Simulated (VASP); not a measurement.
# ZnPt (Cmmm) in VASP: notebook, part 2 of 2

VASP 6.6.1.

## (3) Single point, PBEsol (strain +0.0875 x Voigt [0, 0, 0, 0, 0, 1])

INCAR

```
PREC = Accurate
ENCUT = 520
EDIFF = 1E-7
ISMEAR = 0
SIGMA = 0.15
LREAL = F
LASPH = T
NELM = 80
ALGO = Fast
ISIF = 2
LWAVE = F
LCHARG = F
GGA = PS
NBANDS = 18
```

KPOINTS

```
regular mesh
0
Gamma
  16 16 14
```

POSCAR

```
ZnPt
1.0
    2.8640000000      0.1253000000      0.0000000000
    0.1253000000      2.8640000000      0.0000000000
    0.0000000000      0.0000000000      3.5100000000
Zn Pt
1 1
Direct
    0.5000000000      0.5000000000      0.5000000000
    0.0000000000      0.0000000000      0.0000000000
```

Potentials or basis: VASP PAW PBE potentials, release 64 (Zn, Pt).

The run is started by

```sh
> cat potpaw_PBE.64/Zn/POTCAR potpaw_PBE.64/Pt/POTCAR > POTCAR
> mpirun -np 1 vasp_std > vasp.out
```

OUTCAR:

```text
PREC = Accurate
   ENCUT = 520
   EDIFF = 1E-7
   ISMEAR = 0
   LREAL = F
   LASPH = T
   NELM = 80
   ISIF = 2
   GGA = PS

 ion  position               nearest neighbor table
   1  0.500  0.500  0.500-   2 2.61   2 2.61   2 2.61   2 2.61   2 2.75   2 2.75   2 2.75   2 2.75

   2  0.000  0.000  0.000-   1 2.61   1 2.61   1 2.61   1 2.61   1 2.75   1 2.75   1 2.75   1 2.75

  LATTYP: Found a base centered orthorhombic cell.
 ALAT       =     3.8731066833
 B/A-ratio  =     1.0915032680
 C/A-ratio  =     0.9062492431

  Lattice vectors:

 A1 = (  -0.1253000000,  -2.8640000000,   0.0000000000)
 A2 = (   2.8640000000,   0.1253000000,   0.0000000000)
 A3 = (   0.0000000000,   0.0000000000,   3.5100000000)

Analysis of symmetry for initial positions (statically):
=====================================================================
 Subroutine PRICEL returns:
 Original cell was already a primitive cell.

 Routine SETGRP: Setting up the symmetry group for a
 base centered orthorhombic supercell.

 Subroutine GETGRP returns: Found  8 space group operations
 (whereof  8 operations were pure point group operations)
 out of a pool of  8 trial point group operations.

The static configuration has the point symmetry D_2h.

Analysis of symmetry for dynamics (positions and initial velocities):
=====================================================================
 Subroutine PRICEL returns:
 Original cell was already a primitive cell.

 Routine SETGRP: Setting up the symmetry group for a
 base centered orthorhombic supercell.

 Subroutine GETGRP returns: Found  8 space group operations
 (whereof  8 operations were pure point group operations)
 out of a pool of  8 trial point group operations.

The dynamic configuration has the point symmetry D_2h.

 Subroutine INISYM returns: Found  8 space group operations
 (whereof  8 operations are pure point group operations),
 and found     1 'primitive' translations

[... 115 lines left out ...]
  volume/ion in A,a.u.               =      14.37        96.96
  Fermi-wavevector in a.u.,A,eV,Ry     =   1.497644  2.830137 30.517033  2.242939
  Thomas-Fermi vector in A             =   2.609506
   LORBIT       =      0    0 simple, 1 ext, 2 COOP (PROOUT), +10 PAW based schemes
   GGA     = PS    functional components
   LHFCALC =     F    Hartree Fock is set to
   AEXX    =    0.0000 exact exchange contribution
   IVDW    =     0    specifies the selected vdW correction
   LEPSILON=     F    determine dielectric tensor
   LRPA    =     F    only Hartree local field effects (RPA)
 non-spin polarized calculation
 RMM-DIIS sequential band-by-band and
 Gauss-broadening in eV      SIGMA  =   0.15
  energy-cutoff  :      520.00
  volume of cell :       28.74
 maximum number of plane-waves:       801
 NGX is ok and might be reduce to    24
   NGX = 11   NGY = 11   NGZ = 13

 number of electron      22.0000012 magnetization

 Free energy of the ion-electron system (eV)
  ---------------------------------------------------
  ext. energy  EPLUGINS =         0.00000000
  ---------------------------------------------------
  free energy    TOTEN  =        -9.62852548 eV

  energy without entropy =       -9.62325431  energy(sigma->0) =       -9.62588990

 E-fermi :   7.2245     XC(G=0): -12.9801

 val. band max:        7.2215335009   @ k =   0.5000   0.1875   0.2857
 cond. band min:       7.2298278112   @ k =   0.5000   0.2500   0.2143
 fundamental gap:      0.0082943103
 Fermi energy:         7.2244620708

 k-point     1 :       0.0000    0.0000    0.0000
  band No.  band energies     occupation
      1      -3.1854      2.00000
      2      -0.4740      2.00000
      3      -0.3906      2.00000
      4       0.2020      2.00000
      5       0.4574      2.00000
      6       0.5504      2.00000
[... 481 lines left out ...]
      5       0.4361      2.00000
      6       0.5430      2.00000
[... 10 lines left out ...]
     17      23.5689      0.00000
     18      24.8140      0.00000

 [... further k-points ...]

------------------------ aborting loop because EDIFF is reached ----------------------------------------

  FORCE on cell =-STRESS in cart. coord.  units (eV):
  Direction    XX          YY          ZZ          XY          YZ          ZX
  --------------------------------------------------------------------------------------
  -------------------------------------------------------------------------------------
  Total       -0.8724758     -0.8724758     -0.6178593     -0.8762795      0.0000000      0.0000000
  in kB      -48.6455248    -48.6455248    -34.4491981    -48.8576019      0.0000000      0.0000000
  external PRESSURE =     -43.9134159 kB  Pullay stress =       0.0000000 kB

 VOLUME and BASIS-vectors are now :
 -----------------------------------------------------------------------------
  energy-cutoff  :      520.00
  volume of cell :       28.74
      direct lattice vectors                 reciprocal lattice vectors
     2.864000000  0.125300000  0.000000000     0.349831611 -0.015305133  0.000000000
     0.125300000  2.864000000  0.000000000    -0.015305133  0.349831611  0.000000000
     0.000000000  0.000000000  3.510000000     0.000000000  0.000000000  0.284900285

 POSITION                                       TOTAL-FORCE (eV/Angst)
 -----------------------------------------------------------------------------------
      1.49465      1.49465      1.75500         0.000000      0.000000      0.000000
      0.00000      0.00000      0.00000        -0.000000      0.000000      0.000000
 -----------------------------------------------------------------------------------
    total drift:                                0.000000      0.000000     -0.000000

  FREE ENERGIE OF THE ION-ELECTRON SYSTEM (eV)
  ---------------------------------------------------
  free  energy   TOTEN  =        -9.6285254819 eV

  energy  without entropy=       -9.6232543120  energy(sigma->0) =       -9.62588990
```

Wall time 5 min (1 thread of Oxide Virtual Turin-like, shared host); peak memory 0.38 GiB.

What came out:

| Quantity | Value |
| --- | --- |
| Free energy | -9.6285 eV |
| Pressure | -4.4 GPa |
| Band gap on the k mesh | zero (bands 11 and 12 overlap by 4.69 eV) |

Stress tensor (GPa, compression positive):
```
-4.86 -4.89  0.00
-4.89 -4.86  0.00
 0.00  0.00 -3.44
```

Levels at points of the mesh, in eV from the Fermi level:
```tsv
k point	band 8	band 9	band 10	band 11	band 12	band 13	band 14	band 15
(0.00, 0.00, 0.00)	-3.95	-1.49	-1.46	-0.99	2.42	8.35	8.54	8.90
(0.50, 0.00, 0.00)	-4.25	-4.12	-2.54	-1.61	1.17	9.11	9.74	11.49
(0.50, 0.50, 0.00)	-2.59	-2.36	-1.06	0.15	0.35	4.41	6.34	8.99
(0.00, 0.00, 0.50)	-4.86	-2.58	-2.19	-1.92	-1.06	12.47	13.52	13.80
(0.50, 0.00, 0.50)	-2.02	-1.87	-1.59	-1.30	-1.16	3.09	4.26	12.81
(0.50, 0.50, 0.50)	-4.89	-1.29	0.16	2.46	4.38	5.83	5.95	6.46
```

Caveat: the cell differs from its parent crystal (strain +0.0875 x Voigt [0, 0, 0, 0, 0, 1]); the cell stands under tension; the PAW data sets were made with another functional, which shifts forces and pressure a little; spin-orbit coupling is left out, which moves the levels of the heavy elements.

## (4) Single point, PBEsol (strain +0.0750 x Voigt [0, 0, 0, 0, 0, 1])

INCAR

```
SYSTEM = ZnPt
PREC = Accurate
ENCUT = 520
EDIFF = 1E-6
ISMEAR = 0
SIGMA = 0.15
LREAL = .False.
LASPH = .True.
NELM = 60
ALGO = Fast
ISIF = 2
LWAVE = .False.
LCHARG = .False.
GGA = PS
NBANDS = 18
```

KPOINTS

```
Automatic mesh
0
Gamma
  16 16 14
  0 0 0
```

POSCAR

```
ZnPt
1.0
    2.8640000000      0.1074000000      0.0000000000
    0.1074000000      2.8640000000      0.0000000000
    0.0000000000      0.0000000000      3.5100000000
Zn Pt
1 1
Direct
    0.5000000000      0.5000000000      0.5000000000
    0.0000000000      0.0000000000      0.0000000000
```

The run is started by

```sh
> cat potpaw_PBE.64/Zn/POTCAR potpaw_PBE.64/Pt/POTCAR > POTCAR
> mpirun -np 1 vasp_std > vasp.out
```

Wall time 4.6 min (1 thread of Oxide Virtual Turin-like, shared host); peak memory 0.37 GiB.

The run converged. Its results:

- Free energy: -9.6383 eV
- Pressure: -4.5 GPa
- Band gap on the k mesh: zero (bands 11 and 12 overlap by 4.64 eV)

Stress tensor (GPa, compression positive):
```
-4.89 -4.21  0.00
-4.21 -4.89  0.00
 0.00  0.00 -3.80
```

Levels at points of the mesh, in eV from the Fermi level:
| k point | band 9 | band 10 | band 11 | band 12 | band 13 | band 14 |
| --- | --- | --- | --- | --- | --- | --- |
| (0.00, 0.00, 0.00) | -1.49 | -1.46 | -0.97 | 2.43 | 8.35 | 8.51 |
| (0.50, 0.00, 0.00) | -4.12 | -2.55 | -1.60 | 1.18 | 9.12 | 9.74 |
| (0.50, 0.50, 0.00) | -2.39 | -0.96 | 0.16 | 0.24 | 4.53 | 6.20 |
| (0.00, 0.00, 0.50) | -2.55 | -2.22 | -1.91 | -1.04 | 12.45 | 13.54 |
| (0.50, 0.00, 0.50) | -1.87 | -1.58 | -1.30 | -1.16 | 3.09 | 4.25 |
| (0.50, 0.50, 0.50) | -1.28 | 0.18 | 2.53 | 4.48 | 5.75 | 5.83 |

Caveat: the cell differs from its parent crystal (strain +0.0750 x Voigt [0, 0, 0, 0, 0, 1]); the cell stands under tension; the PAW data sets were made with another functional, which shifts forces and pressure a little; spin-orbit coupling is left out, which moves the levels of the heavy elements.

## (5) Single point, PBEsol (strain -0.0500 x Voigt [0, 0, 0, 0, 0, 1])

INCAR

```
SYSTEM = ZnPt
ALGO = Fast
EDIFF = 1E-7
ENCUT = 520
GGA = PS
ISIF = 2
ISMEAR = 0
LASPH = .True.
LCHARG = .False.
LREAL = .False.
LWAVE = .False.
NBANDS = 18
NELM = 100
PREC = Accurate
SIGMA = 0.15
```

KPOINTS

```
k-points
0
Gamma
  16 16 14
  0 0 0
```

POSCAR

```
ZnPt
1.0
    2.8640000000     -0.0716000000      0.0000000000
   -0.0716000000      2.8640000000      0.0000000000
    0.0000000000      0.0000000000      3.5100000000
Zn Pt
1 1
Direct
    0.5000000000      0.5000000000      0.5000000000
    0.0000000000      0.0000000000      0.0000000000
```

The run is started by

```sh
> cat potpaw_PBE.64/Zn/POTCAR potpaw_PBE.64/Pt/POTCAR > POTCAR
> mpirun -np 1 vasp_std > vasp.out
```

Wall time 7.9 min (1 thread of Oxide Virtual Turin-like, shared host); peak memory 0.37 GiB.

The run converged. Its results:

- Free energy: -9.6534 eV
- Pressure: -5.1 GPa
- Band gap on the k mesh: zero (bands 11 and 12 overlap by 4.62 eV)

Stress tensor (GPa, compression positive):
```
-5.32  2.83  0.00
 2.83 -5.32  0.00
 0.00  0.00 -4.70
```

Levels at points of the mesh, in eV from the Fermi level:
```csv
k point,band 7,band 8,band 9,band 10,band 11,band 12,band 13,band 14,band 15,band 16
"(0.00, 0.00, 0.00)",-4.54,-3.94,-1.49,-1.47,-0.93,2.44,8.34,8.45,8.88,15.18
"(0.50, 0.00, 0.00)",-4.24,-4.23,-4.12,-2.58,-1.59,1.17,9.11,9.73,11.44,12.35
"(0.50, 0.50, 0.00)",-2.61,-2.57,-2.43,-0.78,0.02,0.18,4.75,5.93,9.07,11.45
"(0.00, 0.00, 0.50)",-5.89,-4.88,-2.49,-2.27,-1.89,-1.00,12.41,13.59,13.87,13.91
"(0.50, 0.00, 0.50)",-4.18,-2.04,-1.87,-1.56,-1.30,-1.17,3.08,4.23,13.25,15.21
"(0.50, 0.50, 0.50)",-5.16,-4.96,-1.26,0.19,2.64,4.69,5.59,5.62,6.69,6.85
```

Caveat: the cell differs from its parent crystal (strain -0.0500 x Voigt [0, 0, 0, 0, 0, 1]); the cell stands under tension; the PAW data sets were made with another functional, which shifts forces and pressure a little; spin-orbit coupling is left out, which moves the levels of the heavy elements.

## (6) Single point, PBEsol (strain +0.0625 x Voigt [0, 0, 0, 0, 0, 1])

INCAR

```
SYSTEM = ZnPt
PREC     = Accurate       ! precision mode
ENCUT    = 520            ! plane-wave cutoff, eV
EDIFF    = 1E-6           ! SCF threshold, eV
ISMEAR   = 0              ! smearing method
SIGMA    = 0.15           ! smearing width, eV
LREAL    = .False.        ! projectors in reciprocal space
LASPH    = .True.         ! aspherical terms in the spheres
NELM     = 100            ! most SCF steps
ALGO     = Fast           ! electronic algorithm
ISIF     = 2              ! what is computed and relaxed
LWAVE    = .False.        ! write WAVECAR
LCHARG   = .False.        ! write CHGCAR
GGA      = PS             ! functional
NBANDS   = 18             ! bands
```

KPOINTS

```
Automatic mesh
0
Gamma
  16 16 14
  0 0 0
```

POSCAR

```
ZnPt
1.0
    2.8640000000      0.0895000000      0.0000000000
    0.0895000000      2.8640000000      0.0000000000
    0.0000000000      0.0000000000      3.5100000000
Zn Pt
1 1
Direct
    0.5000000000      0.5000000000      0.5000000000
    0.0000000000      0.0000000000      0.0000000000
```

Potentials or basis: VASP PAW PBE potentials, release 64 (Zn, Pt).

The run is started by

```sh
> cat potpaw_PBE.64/Zn/POTCAR potpaw_PBE.64/Pt/POTCAR > POTCAR
> mpirun -np 1 vasp_std > vasp.out
```

It took 6.9 min on 1 thread of Oxide Virtual Turin-like, shared host; peak memory 0.38 GiB.

Results (log left out):

```yaml
Free_energy: -9.6466 eV
Pressure: -4.8 GPa
Band_gap_on_the_k_mesh: zero (bands 11 and 12 overlap by 4.57 eV)
```

Stress tensor (GPa, compression positive):
```
-5.04 -3.52  0.00
-3.52 -5.04  0.00
 0.00  0.00 -4.22
```

Levels at points of the mesh, in eV from the Fermi level:
```tsv
k point	band 8	band 9	band 10	band 11	band 12	band 13	band 14	band 15
(0.00, 0.00, 0.00)	-3.94	-1.49	-1.47	-0.95	2.43	8.34	8.48	8.89
(0.50, 0.00, 0.00)	-4.23	-4.12	-2.57	-1.59	1.18	9.11	9.73	11.46
(0.50, 0.50, 0.00)	-2.58	-2.41	-0.87	0.13	0.17	4.64	6.06	9.05
(0.00, 0.00, 0.50)	-4.87	-2.52	-2.24	-1.90	-1.02	12.43	13.57	13.87
(0.50, 0.00, 0.50)	-2.03	-1.87	-1.57	-1.30	-1.17	3.08	4.24	13.11
(0.50, 0.50, 0.50)	-4.94	-1.27	0.19	2.59	4.59	5.68	5.71	6.61
```

Caveat: the cell differs from its parent crystal (strain +0.0625 x Voigt [0, 0, 0, 0, 0, 1]); the cell stands under tension; the PAW data sets were made with another functional, which shifts forces and pressure a little; spin-orbit coupling is left out, which moves the levels of the heavy elements.

## (7) The runs side by side

| cell | further INCAR settings | gap on the mesh (eV) | pressure (GPa) |
| --- | --- | --- | --- |
| a = 2.868, b = 2.868, c = 3.510 Å, angles 90.0, 90.0, 95.7°, 2 atoms | ALGO = Fast; EDIFF = 1e-07; NBANDS = 18 | none | -4.1 |
| a = 2.867, b = 2.867, c = 3.510 Å, angles 90.0, 90.0, 85.0°, 2 atoms | ALGO = Fast; EDIFF = 1e-07; NBANDS = 18 | none | -4.4 |
| a = 2.866, b = 2.866, c = 3.510 Å, angles 90.0, 90.0, 85.7°, 2 atoms | ALGO = Fast; EDIFF = 1e-06; NBANDS = 18 | none | -4.5 |
| a = 2.865, b = 2.865, c = 3.510 Å, angles 90.0, 90.0, 92.9°, 2 atoms | ALGO = Fast; EDIFF = 1e-07; NBANDS = 18 | none | -5.1 |
| a = 2.865, b = 2.865, c = 3.510 Å, angles 90.0, 90.0, 86.4°, 2 atoms | ALGO = Fast; EDIFF = 1e-06; NBANDS = 18 | none | -4.8 |

Alike in all rows: task single point; level PBEsol; potentials or basis VASP PAW PBE potentials, release 64 (Zn, Pt); no spin polarisation; k mesh 16 × 16 × 14; cutoff (eV) 520; smearing gaussian 0.15 eV.

Caveats: the cell stands under tension; the PAW data sets were made with another functional, which shifts forces and pressure a little; spin-orbit coupling is left out, which moves the levels of the heavy elements.

Total energies depend on the potentials used, so only differences within one code and one set of settings carry meaning.

The gap in the log of VASP goes by the Fermi energy; the results here count the filled bands.